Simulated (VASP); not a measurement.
# ThSb (Fm-3m) in VASP: further runs

The runs below take ThSb through single point, with PBEsol.

Everything below comes from runs of VASP 6.6.1. Logs are shortened: lines on timing, memory, paths and dates and some standing lists are left out, and cuts for length are marked.

**1. The cell of the first run**

It takes space group Fm-3m (No. 225, cubic). Conventional cell: a = 6.318 Å, b = 6.318 Å, c = 6.318 Å, α = 90.00°, β = 90.00°, γ = 90.00°. Th (site symmetry m-3m) has 6 Sb at 3.16 Å within 4.2 Å. Within 4.2 Å of Sb (site symmetry m-3m) lie 6 Th at 3.16 Å.

**2. Single point, PBEsol**

INCAR reads:

```
ALGO = Normal
EDIFF = 1E-6
ENCUT = 500
GGA = PS
GGA_COMPAT = F
ISIF = 2
ISMEAR = -1
LASPH = T
LCHARG = F
LMAXMIX = 6
LREAL = F
LWAVE = F
NBANDS = 16
NELM = 200
PREC = Accurate
SIGMA = 0.01
```

KPOINTS reads:

```
k-points
0
Gamma
  4 4 4
```

POSCAR reads:

```
ThSb
1.0
    4.4675010000      0.0000000000      0.0000000000
    2.2337505000      3.8689693574      0.0000000000
    2.2337505000      1.2896564525      3.6476992918
Th Sb
1 1
Direct
    0.0000000000      0.0000000000      0.0000000000
    0.5000000000      0.5000000000      0.5000000000
```

Potentials or basis: VASP PAW PBE potentials, release 64 (Th, Sb).

Launch:

```bash
$ cat potpaw_PBE.64/Th/POTCAR potpaw_PBE.64/Sb/POTCAR > POTCAR
$ mpirun -np 1 vasp_std > vasp.out
```

OUTCAR:

```text
EDIFF = 1E-6
   ENCUT = 500
   GGA = PS
   ISIF = 2
   ISMEAR = -1
   LASPH = T
   LREAL = F
   NELM = 200
   PREC = Accurate

 ion  position               nearest neighbor table
   1  0.000  0.000  0.000-   2 3.16   2 3.16   2 3.16   2 3.16   2 3.16   2 3.16
   2  0.500  0.500  0.500-   1 3.16   1 3.16   1 3.16   1 3.16   1 3.16   1 3.16

  LATTYP: Found a face centered cubic cell.
 ALAT       =     6.3180005041

  Lattice vectors:

 A1 = (   4.4675010000,   0.0000000000,   0.0000000000)
 A2 = (   2.2337505000,   3.8689693574,   0.0000000000)
 A3 = (   2.2337505000,   1.2896564525,   3.6476992918)

Analysis of symmetry for initial positions (statically):
=====================================================================
 Subroutine PRICEL returns:
 Original cell was already a primitive cell.

 Routine SETGRP: Setting up the symmetry group for a
 face centered cubic supercell.

 Subroutine GETGRP returns: Found 48 space group operations
 (whereof 48 operations were pure point group operations)
 out of a pool of 48 trial point group operations.

The static configuration has the point symmetry O_h .

Analysis of symmetry for dynamics (positions and initial velocities):
=====================================================================
 Subroutine PRICEL returns:
 Original cell was already a primitive cell.

 Routine SETGRP: Setting up the symmetry group for a
 face centered cubic supercell.

 Subroutine GETGRP returns: Found 48 space group operations
 (whereof 48 operations were pure point group operations)
 out of a pool of 48 trial point group operations.

The dynamic configuration has the point symmetry O_h .

 Subroutine INISYM returns: Found 48 space group operations
 (whereof 48 operations are pure point group operations),
 and found     1 'primitive' translations

----------------------------------------------------------------------------------------

                                     Primitive cell

  volume of cell :      63.0491

  direct lattice vectors                    reciprocal lattice vectors
     4.467501000  0.000000000  0.000000000     0.223838786 -0.129233383 -0.091381802
     2.233750500  3.868969357  0.000000000     0.000000000  0.258466767 -0.091381802
     2.233750500  1.289656453  3.647699292     0.000000000  0.000000000  0.274145405

[... 62 lines left out ...]
   LSORBIT =      F    spin-orbit coupling
   LASPH  =      T    aspherical Exc in radial PAW
   ENCUT  =  500.0 eV  36.75 Ry    6.06 a.u.   8.15  8.15  8.15*2*pi/ulx,y,z
   NELM   =    200;   NELMIN=  2; NELMDL= -5     # of ELM steps
   EDIFF  = 0.1E-05   stopping-criterion for ELM
   LREAL  =      F    real-space projection
   EDIFFG = 0.1E-04   stopping-criterion for IOM
   NSW    =      0    number of steps for IOM
   IBRION =     -1    ionic relax: 0-MD 1-quasi-New 2-CG
   NFREE  =      0    steps in history (QN), initial steepest desc. (CG)
   ISIF   =      2    stress and relaxation
   ISYM   =      2    0-nonsym 1-usesym 2-fastsym
   POTIM  = 0.5000    time-step for ionic-motion
   TEBEG  =    0.0;   TEEND  =   0.0 temperature during run
   PSTRESS=    0.0 pullay stress
   NELECT =      17.0000    total number of electrons
   NUPDOWN=      -1.0000    fix difference up-down
   EMIN   =  10.00;   EMAX   =-10.00  energy-range for DOS
   EFERMI =   0.00;   METHOD = LEGACY
   ISMEAR =    -1;   SIGMA  =   0.01  broadening in eV -4-tet -1-fermi 0-gaus
   EFERMI_NEDOS =   21; number of points for ismear=-14 and -15
   IALGO  =     38    algorithm
   IMIX   =      4    mixing-type and parameters
     AMIX     =   0.40;   BMIX     =  1.00
     AMIX_MAG =   1.60;   BMIX_MAG =  1.00
  volume/ion in A,a.u.               =      31.52       212.74
  Fermi-wavevector in a.u.,A,eV,Ry     =   1.057624  1.998620 15.219061  1.118569
  Thomas-Fermi vector in A             =   2.192904
   LORBIT       =      0    0 simple, 1 ext, 2 COOP (PROOUT), +10 PAW based schemes
   GGA     = PS    functional components
   LHFCALC =     F    Hartree Fock is set to
   AEXX    =    0.0000 exact exchange contribution
   IVDW    =     0    specifies the selected vdW correction
   LEPSILON=     F    determine dielectric tensor
   LRPA    =     F    only Hartree local field effects (RPA)
 non-spin polarized calculation
  energy-cutoff  :      500.00
  volume of cell :       63.05
 maximum number of plane-waves:      1639
 NGX is ok and might be reduce to    36
   NGX = 17   NGY = 17   NGZ = 17

 number of electron      17.0000000 magnetization

 Free energy of the ion-electron system (eV)
  ---------------------------------------------------
  ext. energy  EPLUGINS =         0.00000000
  ---------------------------------------------------
  free energy    TOTEN  =       -14.48682123 eV

  energy without entropy =      -14.48552219  energy(sigma->0) =      -14.48617171

 E-fermi :   7.1846     XC(G=0): -10.2859

 val. band max:        7.1532741177   @ k =   0.5000   0.2500   0.0000
 cond. band min:       7.4302687255   @ k =   0.0000   0.0000   0.0000
 fundamental gap:      0.2769946078
 Fermi energy:         7.1846290599

 k-point     1 :       0.0000    0.0000    0.0000
  band No.  band energies     occupation
      1     -32.7604      2.00000
      2     -10.5506      2.00000
      3     -10.5506      2.00000
      4     -10.5506      2.00000
      5      -2.9656      2.00000
      6       6.3338      2.00000
[... 129 lines left out ...]
      3     -10.8035      2.00000
      4     -10.7168      2.00000
      5      -1.7532      2.00000
      6       4.1817      2.00000
[... 8 lines left out ...]
     15       9.4290      0.00000
     16      10.2820      0.00000

------------------------ aborting loop because EDIFF is reached ----------------------------------------

  FORCE on cell =-STRESS in cart. coord.  units (eV):
  Direction    XX          YY          ZZ          XY          YZ          ZX
  --------------------------------------------------------------------------------------
  -------------------------------------------------------------------------------------
  Total       -0.3599070     -0.3599070     -0.3599070      0.0000000     -0.0000000      0.0000000
  in kB       -9.1458041     -9.1458041     -9.1458041      0.0000000     -0.0000000      0.0000000
  external PRESSURE =      -9.1458041 kB  Pullay stress =       0.0000000 kB

 VOLUME and BASIS-vectors are now :
 -----------------------------------------------------------------------------
  energy-cutoff  :      500.00
  volume of cell :       63.05
      direct lattice vectors                 reciprocal lattice vectors
     4.467501000  0.000000000  0.000000000     0.223838786 -0.129233383 -0.091381802
     2.233750500  3.868969357  0.000000000     0.000000000  0.258466767 -0.091381802
     2.233750500  1.289656453  3.647699292     0.000000000  0.000000000  0.274145405

 POSITION                                       TOTAL-FORCE (eV/Angst)
 -----------------------------------------------------------------------------------
      0.00000      0.00000      0.00000         0.000000      0.000000      0.000000
      4.46750      2.57931      1.82385        -0.000000     -0.000000      0.000000
 -----------------------------------------------------------------------------------
    total drift:                                0.000000     -0.000000     -0.000000

  FREE ENERGIE OF THE ION-ELECTRON SYSTEM (eV)
  ---------------------------------------------------
  free  energy   TOTEN  =       -14.4868212279 eV

  energy  without entropy=      -14.4855221888  energy(sigma->0) =      -14.48617171
```

OSZICAR:

```text
N       E                     dE             d eps       ncg     rms          rms(c)
DAV:   1     0.124079611667E+03    0.12408E+03   -0.64880E+03   256   0.902E+02
DAV:   2    -0.282443758040E+01   -0.12690E+03   -0.12264E+03   304   0.198E+02
DAV:   3    -0.151902238078E+02   -0.12366E+02   -0.11612E+02   368   0.653E+01
DAV:   4    -0.156192590350E+02   -0.42904E+00   -0.42822E+00   416   0.128E+01
DAV:   5    -0.156282335068E+02   -0.89745E-02   -0.89735E-02   368   0.168E+00    0.282E+01
DAV:   6    -0.145749695308E+02    0.10533E+01   -0.29824E+00   384   0.799E+00    0.209E+01
DAV:   7    -0.145563084132E+02    0.18661E-01   -0.22817E+00   408   0.726E+00    0.665E+00
DAV:   8    -0.145274699699E+02    0.28838E-01   -0.13843E+00   392   0.573E+00    0.108E+00
DAV:   9    -0.144871736485E+02    0.40296E-01   -0.31246E-01   368   0.271E+00    0.249E-01
DAV:  10    -0.144868032442E+02    0.37040E-03   -0.80985E-03   376   0.598E-01    0.300E-01
DAV:  11    -0.144868237844E+02   -0.20540E-04   -0.22026E-04   384   0.895E-02    0.532E-02
DAV:  12    -0.144868209365E+02    0.28479E-05   -0.46352E-06   352   0.131E-02    0.576E-02
DAV:  13    -0.144868212279E+02   -0.29133E-06   -0.51475E-07   240   0.488E-03
   1 F= -.14486821E+02 E0= -.14486172E+02  d E =-.129904E-02
```

stdout:

```text
POSCAR found type information on POSCAR ThSb
 POSCAR found :  2 types and       2 ions
 scaLAPACK will be used
 -----------------------------------------------------------------------------
|                                                                             |
|                                                                             |
|     You enforced a specific xc type in the INCAR file but a different       |
|     I HOPE YOU KNOW WHAT YOU ARE DOING!                                     |
|                                                                             |
 -----------------------------------------------------------------------------

 LDA part: xc-table for (Slater+PW92), standard interpolation
 POSCAR, INCAR and KPOINTS ok, starting setup
 FFT: planning ... GRIDC
 FFT: planning ... GRID_SOFT
 FFT: planning ... GRID
 WAVECAR not read
 entering main loop
```

Run time: 23 s. Hardware: 1 thread of AMD EPYC 7R13, shared host; peak memory 0.18 GiB.

What came out:

```
Free energy : -14.4868 eV
Pressure    : -0.9 GPa
```

Caveat: the k points lie up to 0.43 Å⁻¹ apart; the PAW data sets were made with another functional, which shifts forces and pressure a little; spin-orbit coupling is left out, which moves the levels of the heavy elements.

**3. Single point, PBEsol**

INCAR reads:

```
SYSTEM = ThSb
ALGO = Normal ; EDIFF = 1E-6
ENCUT = 500 ; GGA = PS
GGA_COMPAT = .False. ; ISIF = 2
ISMEAR = -1 ; LASPH = .True.
LCHARG = .False. ; LMAXMIX = 6
LREAL = .False. ; LWAVE = .False.
NBANDS = 16 ; NELM = 200
PREC = Accurate ; SIGMA = 0.01
```

KPOINTS reads:

```
k-points
0
Gamma
  4 4 4
  0 0 0
```

POSCAR is that of step 2.

Potentials or basis: VASP PAW PBE potentials, release 64 (Th, Sb).

Launch:

```bash
$ cat potpaw_PBE.64/Th/POTCAR potpaw_PBE.64/Sb/POTCAR > POTCAR
$ mpirun -np 1 vasp_std > vasp.out
```

Run time: 27 s. Hardware: 1 thread of AMD EPYC 7R13, shared host; peak memory 0.18 GiB.

It converged, with:

```
Free energy : -14.4868 eV
Pressure    : -0.9 GPa
```

Levels at points of the mesh, in eV from the Fermi level:
```
           k point  band 4  band 5  band 6  band 7  band 8  band 9  band 10  band 11  band 12  band 13
(0.00, 0.00, 0.00)  -17.74  -10.15   -0.85   -0.85   -0.85    0.25     0.25     0.25     1.18     1.18
(0.50, 0.00, 0.00)  -17.75   -8.22   -4.68   -2.75   -2.75    1.04     1.56     1.56     2.08     2.08
(0.50, 0.50, 0.00)  -17.88   -9.38   -2.06   -1.51   -1.10   -1.10     1.73     1.80     1.94     1.94
```

Caveat: the k points lie up to 0.43 Å⁻¹ apart; the PAW data sets were made with another functional, which shifts forces and pressure a little; spin-orbit coupling is left out, which moves the levels of the heavy elements.
